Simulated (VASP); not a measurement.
# RbCdF3: time-dependent DFT spectra, part 5 of 5

Which functionals bind an exciton in RbCdF3? The cell has space group Pm-3m, a computed entry that need not be the common form of this compound. The start is a computed cell from the Materials Project.

VASP 6.6.1, plane waves and PAW; the level of theory is named at each step.

So far, lowest excitation (eV): step 5 (casida equation on LDA, time-dependent LDA, Casida form) 4.46; step 6 (random-phase approximation on LDA, RPA spectrum on LDA) 4.46; step 10 (casida equation on PBE0, time-dependent PBE0, Casida form) 7.07; step 11 (random-phase approximation on PBE0, RPA spectrum on PBE0) 7.69.

## Step 13: Ground state at PBE-EpsX

This step: PBE-EpsX; plane waves and PAW (Cd, Rb_sv, F) (VASP 6.6.1).

Many-body steps start from the orbitals of a self-consistent run, here PBE-EpsX. EDIFF is tight for accurate orbitals, and a narrow smearing avoids fractional occupations. PBE-EpsX is PBE with a share of exact exchange equal to one over the dielectric constant found above.

Input file INCAR:

```
SYSTEM = RbCdF3
PREC = Accurate
ENCUT = 420
EDIFF = 1E-08
NELM = 100
ISMEAR = 0
SIGMA = 0.01
LREAL = .FALSE.
ALGO = Normal
LHFCALC = .TRUE.
AEXX = 0.403
GGA = PE
LASPH = .TRUE.
NBANDS = 27
PRECFOCK = Fast
LORBIT = 11
LWAVE = .TRUE.
LCHARG = .FALSE.
KPAR = 4
```

Input file POSCAR:

```
RbCdF3
1.0
    4.4249807300      0.0000000000      0.0000000000
    0.0000000000      4.4249807300      0.0000000000
    0.0000000000      0.0000000000      4.4249807300
Cd Rb F
1 1 3
Direct
    0.5000000000      0.5000000000      0.5000000000
    0.0000000000      0.0000000000      0.0000000000
    0.0000000000      0.5000000000      0.5000000000
    0.5000000000      0.0000000000      0.5000000000
    0.5000000000      0.5000000000      0.0000000000
```

Input file KPOINTS:

```
Automatic mesh
0
Gamma
4 4 4
0 0 0
```

PAW data sets: Cd, Rb_sv and F (PBE family, release 64).

On the command line:

```sh
> mpirun -np 4 vasp_std
```

What it wrote:

```text
[... set-up lines as in an earlier step ...]
 entering main loop
       N       E                     dE             d eps       ncg     rms          rms(c)
DAV:   1    -0.299265078060E+02   -0.29927E+02   -0.41393E+00   548   0.161E+01    0.328E+00
DAV:   2    -0.299151991789E+02    0.11309E-01   -0.27142E-01   566   0.413E+00    0.207E+00
DAV:   3    -0.298614109998E+02    0.53788E-01   -0.17717E-01   612   0.314E+00    0.111E+00
DAV:   4    -0.298665055250E+02   -0.50945E-02   -0.34920E-02   601   0.142E+00    0.762E-01
DAV:   5    -0.298650111225E+02    0.14944E-02   -0.25176E-03   620   0.626E-01    0.466E-01
DAV:   6    -0.298644521600E+02    0.55896E-03   -0.20981E-03   564   0.410E-01    0.273E-01
DAV:   7    -0.298644489256E+02    0.32343E-05   -0.28633E-04   586   0.139E-01    0.158E-01
DAV:   8    -0.298644019300E+02    0.46996E-04   -0.24713E-05   701   0.662E-02    0.931E-02
DAV:   9    -0.298643926862E+02    0.92437E-05   -0.31884E-05   613   0.448E-02    0.559E-02
DAV:  10    -0.298643932112E+02   -0.52500E-06   -0.70030E-06   621   0.220E-02    0.353E-02
DAV:  11    -0.298643932245E+02   -0.13244E-07   -0.18489E-06   621   0.145E-02    0.218E-02
DAV:  12    -0.298643935199E+02   -0.29542E-06   -0.85622E-07   605   0.902E-03    0.133E-02
DAV:  13    -0.298643937289E+02   -0.20904E-06   -0.23560E-07   613   0.435E-03    0.798E-03
DAV:  14    -0.298643938399E+02   -0.11096E-06   -0.10620E-07   605   0.260E-03    0.484E-03
DAV:  15    -0.298643939028E+02   -0.62877E-07   -0.52240E-08   597   0.180E-03    0.300E-03
DAV:  16    -0.298643939349E+02   -0.32119E-07   -0.22265E-08   573   0.127E-03    0.186E-03
DAV:  17    -0.298643939506E+02   -0.15678E-07   -0.96992E-09   418   0.886E-04    0.115E-03
DAV:  18    -0.298643939570E+02   -0.64470E-08   -0.51421E-09   442   0.643E-04
   1 F= -.29864394E+02 E0= -.29864394E+02  d E =-.185520E-51
 writing wavefunctions
```

The job ended after 8.8 min (4 MPI ranks of AMD EPYC 7R43, shared host; peak memory 0.67 GiB).

OUTCAR, selected parts (step 13):

```text
   NELECT =      42.0000    total number of electrons

 E-fermi :  -4.3189

 k-point     1 :       0.0000    0.0000    0.0000
  band No.  band energies     occupation
    ...
     17      -6.5179      2.00000
     18      -6.5179      2.00000
     19      -6.2683      2.00000
     20      -6.2683      2.00000
     21      -6.2683      2.00000
     22       3.2882      0.00000
     23       8.0194      0.00000
     24       8.0194      0.00000
     25       9.3267      0.00000
     26      10.8614      0.00000
    ...

  FREE ENERGIE OF THE ION-ELECTRON SYSTEM (eV)
  ---------------------------------------------------
  free  energy   TOTEN  =       -29.8643939570 eV

  energy  without entropy=      -29.8643939570  energy(sigma->0) =      -29.86439396

[... 10 parts as in an earlier step ...]

[... 9 further parts left out ...]
```

This step gave:

* free energy (TOTEN): -29.86 eV
* Fermi energy: -4.319 eV
* gap on the k-mesh: 7.712 eV
* least direct gap on the k-mesh: 9.556 eV

## Step 14: Empty bands, functional PBE-EpsX, ε 2.47915

ALGO = Exact diagonalises the converged Hamiltonian in one step, and LOPTICS writes the k-derivatives of the orbitals (WAVEDER), which give the transition dipoles.

Input file INCAR:

```
SYSTEM = RbCdF3
PREC = Accurate
ENCUT = 420
ISMEAR = 0
SIGMA = 0.01
LREAL = .FALSE.
LHFCALC = .TRUE.
AEXX = 0.403
GGA = PE
LASPH = .TRUE.
NBANDS = 40
PRECFOCK = Fast
ALGO = Exact
NELM = 1
LWAVE = .TRUE.
LCHARG = .FALSE.
LOPTICS = .TRUE.
NEDOS = 1000
CSHIFT = 0.1
```

POSCAR is that of step 13.

KPOINTS is that of step 13.

The run starts from files that an earlier step left in the folder.

On the command line:

```sh
> mpirun -np 4 vasp_std
```

What it wrote:

```text
[... set-up lines as in an earlier step ...]
 entering main loop
       N       E                     dE             d eps       ncg     rms          rms(c)
DIA:   1    -0.298643939638E+02   -0.29864E+02    0.00000E+00     0   0.000E+00
   1 F= -.29864394E+02 E0= -.29864394E+02  d E =-.601058E-23
 writing wavefunctions
 optical routines
 imaginary and real dielectric function
 recalculating local potential from charge density
 direction            1
 direction            2
 direction            3
```

It took 30 min on 4 MPI ranks; peak memory 1.6 GiB; 2 h of CPU time.

From OUTCAR (step 14):

```text
 POSITION                                       TOTAL-FORCE (eV/Angst)
 -----------------------------------------------------------------------------------
      2.21249      2.21249      2.21249         0.000000      0.000000      0.000000
      0.00000      0.00000      0.00000         0.000000      0.000000      0.000000
      0.00000      2.21249      2.21249         0.000000      0.000000      0.000000
      2.21249      0.00000      2.21249         0.000000      0.000000      0.000000
      2.21249      2.21249      0.00000         0.000000      0.000000      0.000000
 -----------------------------------------------------------------------------------
    total drift:                               -0.000000     -0.000000     -0.000000

  FREE ENERGIE OF THE ION-ELECTRON SYSTEM (eV)
  ---------------------------------------------------
  free  energy   TOTEN  =       -29.8643939638 eV

  energy  without entropy=      -29.8643939638  energy(sigma->0) =      -29.86439396

[... 2 parts as in an earlier step ...]

[... 1 further part left out ...]
[key lines of the parts left out:]
E-fermi :  -4.3567
```

## Step 15: Casida equation on PBE-EpsX

This step: time-dependent PBE-EpsX, Casida form; plane waves and PAW (Cd, Rb_sv, F) (VASP 6.6.1).

The Casida equation, in the Tamm-Dancoff approximation (ANTIRES = 0), couples the pairs by a local exchange-correlation kernel and by exact exchange, which attracts electron and hole.

Input file INCAR:

```
SYSTEM = RbCdF3
PREC = Accurate
ENCUT = 420
ISMEAR = 0
SIGMA = 0.01
LREAL = .FALSE.
LHFCALC = .TRUE.
AEXX = 0.403
GGA = PE
LASPH = .TRUE.
NBANDS = 40
PRECFOCK = Fast
ALGO = TDHF
NBANDSO = 6
NBANDSV = 4
OMEGAMAX = 25
NEDOS = 1000
CSHIFT = 0.1
LWAVE = .FALSE.
LCHARG = .FALSE.
ANTIRES = 0
LFXC = .TRUE.
LADDER = .TRUE.
```

POSCAR is that of step 14.

KPOINTS is that of step 14.

The WAVECAR or CHGCAR of an earlier step is read.

On the command line:

```sh
> mpirun -np 4 vasp_std
```

What it wrote:

```text
[banner, memory and clock lines left out]
 LDA part: xc-table for (Slater+PW92), standard interpolation
 found WAVECAR, reading the header
 POSCAR, INCAR and KPOINTS ok, starting setup
 FFT: planning ... GRIDC
 FFT: planning ... GRID_SOFT
 FFT: planning ... GRID
 reading WAVECAR
 the WAVECAR file was read successfully
 initial charge from wavefunction
 available memory per node:    164.28 GB, setting MAXMEM to    168225

 The Fermi energy was updated, please check that it is located mid-gap
 values below the HOMO (VB) or above the LUMO (CB) will cause erroneous energies
 E-fermi :  -0.5678

 Doing            0  frequencies on each core in blocks of            0
 parallelization over k-points
 Using distributed matrix
 Using distributed eigensolver
 allocating two-electron 4 orbital integral table    6    4    6    4
 BSE setting up matrix
 available memory per node:    164.25 GB, setting MAXMEM to    168190
 Calculate matrix elements of the BSE Hamiltonian:
 Workload is divided into blocks of two-electron 4 orbital integrals computed in
  parallel.
 Each block/integral has dimensions  of (   6,   4,   6,   4) orbitals
 Total number of blocks/integrals:                 2080
 Number of spins:                                     1
 Number of kpoints:                                  64
 Spin channel:                                        1
  Number of blocks of unoccupied bands:               1
  Number of blocks of occupied bands:                 1
 Number of rows/columns of blocks:                   64

                                                        Time (sec)
               Integrals                 Ranks       Real         CPU
  [         1 -        256/      2080]     4         0.99        0.00
  [       257 -        512/      2080]     4         1.96        0.00
  [       513 -        768/      2080]     4         2.91        0.00
  [       769 -       1024/      2080]     4         3.88        0.00
  [      1025 -       1280/      2080]     4         4.86        0.00
  [      1281 -       1536/      2080]     4         5.83        0.00
  [      1537 -       1792/      2080]     4         6.81        0.00
  [      1793 -       2048/      2080]     4         7.81        0.00
  [      2049 -       2080/      2080]     4         8.04        0.00

[... 5 parts as in an earlier step ...]
```

Elapsed: 12 s, on 4 MPI ranks; peak memory 0.67 GiB; 44 s of CPU time.

From OUTCAR (step 15):

```text
   NELECT =      42.0000    total number of electrons

 E-fermi :  -0.5678

[... 8 parts as in an earlier step ...]

[... 2 further parts left out ...]
```

Numbers from this step:

```yaml
lowest_excitation: 8.483 eV
direct_gap_less_the_lowest_excitation: 1.074 eV
```

The imaginary dielectric function has structure finer than the step of the table below, so its rows give means over 1 eV, whole bins alone (the curve runs from 0 to 25 eV). Peaks (eV: height): xx 8.5: 2.22, 9.2: 3.67, 10.3: 1.40, 12.3: 0.794; zz 8.5: 2.21, 9.2: 3.67, 10.3: 1.39, 12.3: 0.772.

From 6 filled and 4 empty bands alone, without any pair above OMEGAMAX = 25 eV, so strength is missing wherever others contribute; lines are broadened by CSHIFT, which also makes the tail under the first line. Table of imaginary dielectric function by photon energy; means over each step:

```
photon energy (eV)       xx       zz
                 1   5.4e-4   5.2e-4
                 2  0.00112  0.00112
                 3  0.00191  0.00191
                 4  0.00308  0.00306
                 5  0.00509  0.00506
                 6  0.00934  0.00925
                 7   0.0228   0.0225
                 8    0.409    0.400
                 9     1.29     1.29
                10    0.551    0.549
                11    0.441    0.426
                12    0.481    0.492
                13    0.479    0.477
                14    0.209    0.206
                15    0.109   0.0910
                16   0.0328   0.0295
                17  0.00531  0.00504
                18  0.00314  0.00304
                19  0.00217  0.00211
                20  0.00161  0.00157
                21  0.00124  0.00122
                22   1.0e-3   9.8e-4
                23   8.1e-4   7.9e-4
                24   6.7e-4   6.6e-4
```

Some of the lowest 40 states alone, with states under 2.5 meV apart joined, scaled to the strongest line shown. Exciton lines, with heights relative to the strongest:

```
position (eV)  lines merged  oscillator strength
        8.484             3                   63
        8.697             3                  0.0
        9.203             3                  100
        9.433             2                  0.0
        9.438             3                  0.0
        9.496             1                  0.0
        9.498             2                  0.0
        9.565             3                  0.0
        9.648             3                  1.0
        9.672             1                  0.0
        9.681             3                  0.0
        9.738             3                  0.0
```

The lowest excitation lies at 8.483 eV, -1074 meV against the direct gap of these orbitals. No second mesh in this session tests these energies, peaks and heights, and most of the distance from the gap can be the mesh's own exchange term.

## Step 16: Random-phase approximation on PBE-EpsX

This step: RPA spectrum on PBE-EpsX; plane waves and PAW (Cd, Rb_sv, F) (VASP 6.6.1).

With the exchange-correlation kernel off, only the local fields remain: the random-phase approximation.

INCAR, as its differences from that of step 15:

```diff
@@ -21,3 +21,3 @@
 ANTIRES = 0
-LFXC = .TRUE.
-LADDER = .TRUE.
+LFXC = .FALSE.
+LADDER = .FALSE.
```

POSCAR is that of step 15.

KPOINTS is that of step 15.

On the command line:

```sh
> mpirun -np 4 vasp_std
```

What it wrote:

```text
[banner, memory and clock lines left out]
 LDA part: xc-table for (Slater+PW92), standard interpolation
 found WAVECAR, reading the header
 POSCAR, INCAR and KPOINTS ok, starting setup
 FFT: planning ... GRIDC
 FFT: planning ... GRID_SOFT
 FFT: planning ... GRID
 reading WAVECAR
 the WAVECAR file was read successfully
 initial charge from wavefunction
 available memory per node:    164.49 GB, setting MAXMEM to    168433

 Doing            0  frequencies on each core in blocks of            0
 parallelization over k-points
 Using distributed matrix
 Using distributed eigensolver
 allocating two-electron 4 orbital integral table    6    4    6    4
 BSE setting up matrix
 available memory per node:    164.45 GB, setting MAXMEM to    168392
 Calculate matrix elements of the BSE Hamiltonian:
 Workload is divided into blocks of two-electron 4 orbital integrals computed in
  parallel.
 Each block/integral has dimensions  of (   6,   4,   6,   4) orbitals
 Total number of blocks/integrals:                 2080
 Number of spins:                                     1
 Number of kpoints:                                  64
 Spin channel:                                        1
  Number of blocks of unoccupied bands:               1
  Number of blocks of occupied bands:                 1
 Number of rows/columns of blocks:                   64

                                                        Time (sec)
               Integrals                 Ranks       Real         CPU
  [         1 -        256/      2080]     4         0.59        0.00
  [       257 -        512/      2080]     4         1.19        0.00
  [       513 -        768/      2080]     4         1.78        0.00
  [       769 -       1024/      2080]     4         2.38        0.00
  [      1025 -       1280/      2080]     4         2.97        0.00
  [      1281 -       1536/      2080]     4         3.59        0.00
  [      1537 -       1792/      2080]     4         4.19        0.00
  [      1793 -       2048/      2080]     4         4.77        0.00
  [      2049 -       2080/      2080]     4         4.91        0.00

[... 6 parts as in an earlier step ...]
```

It took 8.4 s on 4 MPI ranks; peak memory 0.66 GiB; 30 s of CPU time.

From OUTCAR (step 16):

```text
   NELECT =      42.0000    total number of electrons

 E-fermi :  -0.5678

[... 8 parts as in an earlier step ...]

[... 2 further parts left out ...]
```

This step gave:

| Property | Result |
| --- | --- |
| lowest excitation | 9.560 eV |

The imaginary dielectric function has structure finer than the step of the table below, so its rows give means over 1 eV, whole bins alone (the curve runs from 0 to 25 eV). Peaks (eV: height): xx 10.6: 1.53, 11.3: 1.35, 12.5: 0.996, 12.8: 0.977, 13.8: 0.777, 14.6: 0.844, 15.5: 1.03; zz 10.6: 1.53, 11.3: 1.35, 12.5: 0.995, 12.8: 0.978, 13.8: 0.777, 14.6: 0.844, 15.5: 1.01.

From 6 filled and 4 empty bands alone, without any pair above OMEGAMAX = 25 eV, so strength is missing wherever others contribute; lines are broadened by CSHIFT, which also makes the tail under the first line. Imaginary dielectric function against photon energy; means over each step:

| photon energy (eV) | xx | zz |
| --- | --- | --- |
| 1 | 2.6e-4 | 2.6e-4 |
| 2 | 5.4e-4 | 5.4e-4 |
| 3 | 8.7e-4 | 8.7e-4 |
| 4 | 0.00130 | 0.00130 |
| 5 | 0.00190 | 0.00189 |
| 6 | 0.00280 | 0.00279 |
| 7 | 0.00439 | 0.00437 |
| 8 | 0.00791 | 0.00789 |
| 9 | 0.0384 | 0.0384 |
| 10 | 0.168 | 0.168 |
| 11 | 0.817 | 0.817 |
| 12 | 0.513 | 0.509 |
| 13 | 0.666 | 0.666 |
| 14 | 0.566 | 0.565 |
| 15 | 0.746 | 0.744 |
| 16 | 0.441 | 0.407 |
| 17 | 0.0571 | 0.0538 |
| 18 | 0.0103 | 0.00984 |
| 19 | 0.00545 | 0.00529 |
| 20 | 0.00350 | 0.00342 |
| 21 | 0.00246 | 0.00240 |
| 22 | 0.00183 | 0.00179 |
| 23 | 0.00142 | 0.00139 |
| 24 | 0.00112 | 0.00111 |

The lowest excitation lies at 9.560 eV, +4 meV against the direct gap of these orbitals. No second mesh in this session tests these energies, peaks and heights.

## Step 17: Summary

This step: time-dependent LDA, PBE0, PBE-EpsX; plane waves and PAW (VASP 6.6.1).

Derived from the runs above.

Cost is wall time times ranks on a shared host, for this step alone, without the steps before it. Excitations by level:

```
                      level  first excitation (eV)  cost (core minutes)
     Casida equation on LDA                  4.457                 0.81
       random phases on LDA                  4.459                 0.87
    Casida equation on PBE0                  7.073                 0.96
      random phases on PBE0                   7.69                 0.69
Casida equation on PBE-EpsX                  8.483                 0.79
  random phases on PBE-EpsX                   9.56                 0.56
```

## Step 18: Results

```
Casida equation on LDA      : lowest vertical excitation 4.457 eV; direct gap 4.454 eV
RPA on LDA                  : lowest vertical excitation 4.459 eV; direct gap 4.454 eV
Casida equation on PBE0     : lowest vertical excitation 7.073 eV; direct gap 7.686 eV
RPA on PBE0                 : lowest vertical excitation 7.690 eV; direct gap 7.686 eV
Casida equation on PBE-EpsX : lowest vertical excitation 8.483 eV; direct gap 9.556 eV
RPA on PBE-EpsX             : lowest vertical excitation 9.560 eV; direct gap 9.556 eV
```

**Reading.** Time-dependent PBE0 puts the lowest vertical singlet excitation at 7.073 eV, 0.61 eV below the direct gap of 7.686 eV; the states within 10 meV of it carry 29 % of the strength of the strongest such group among the lowest 40 states. Time-dependent PBE-EpsX puts the lowest vertical singlet excitation at 8.483 eV, 1.07 eV below the direct gap of 9.556 eV; the states within 10 meV of it carry 63 % of the strength of the strongest such group among the lowest 40 states. The exchange-correlation kernel and the attraction move the centre of weight of eps2 xx over the computed range by -1.60 eV against the run in the random-phase approximation on PBE0 (PBE0). The LDA kernel binds nothing: its lowest excitation, 4.457 eV, sits at the direct gap of 4.454 eV. For the hybrids, on a mesh this coarse most of the distance from the gap can come from the q = 0 term of the exact exchange, which falls with the number of k points, so it doesn't show which functional binds an exciton. These are vertical excitations; an indirect gap can lie lower. The spectra were run on one mesh, so the distance from the gap isn't shown to be converged; coarse meshes tend to overstate it. Direct gaps by functional: 4.454 eV at LDA, 7.686 eV at PBE0 and 9.556 eV at PBE-EpsX. Exact exchange widens them. Unscreened exchange converges slowly with the mesh, in the gaps as in the binding, and the two errors partly cancel in the excitation energy. Only the bands set by NBANDSO and NBANDSV form pairs, and any pair above OMEGAMAX = 25 eV is dropped, so the spectrum is that of this window; the window can cut degenerate bands. Spin-orbit coupling is left out; with Cd and Rb in the cell it can split or shift band edges, by an amount that depends on which atoms form them and isn't tested here. The given cell is kept, although it stands at -8.1 GPa at LDA and ENCUT = 420 eV, which holds the mismatch of the given cell with this functional and any basis-set error; the relaxation of the atoms, at LDA and ENCUT = 520 eV, gave -3.7 GPa. Not tabulated here, as repeats of values shown or as unfit to read for their mesh, reference level or band range: gaps (empty bands, relaxation); eps2 curves (empty bands); eps1 curves and static values (Casida equation, empty bands, random phases); line lists of runs without attraction (Casida equation, random phases).

[Lines on the potential files, build, host, timing and source positions are cut from VASP's logs without a mark.]

[Logs are printed without paths, hosts, clocks, repeated set-up lines and the standing remarks that a program may print on its own settings, such as how far it seeks lower states.]

[Hosts, paths, dates, database ids (printed as entryN), source tags and the programs' standing remarks are cut or masked in the printed files.]

[Pressures printed for these runs are not shown converged in the cutoff: they can be off by several GPa and have the wrong sign.]

[In band tables of VASP the shares of atoms and orbitals are scaled to a sum of 1 inside the atoms' spheres.]
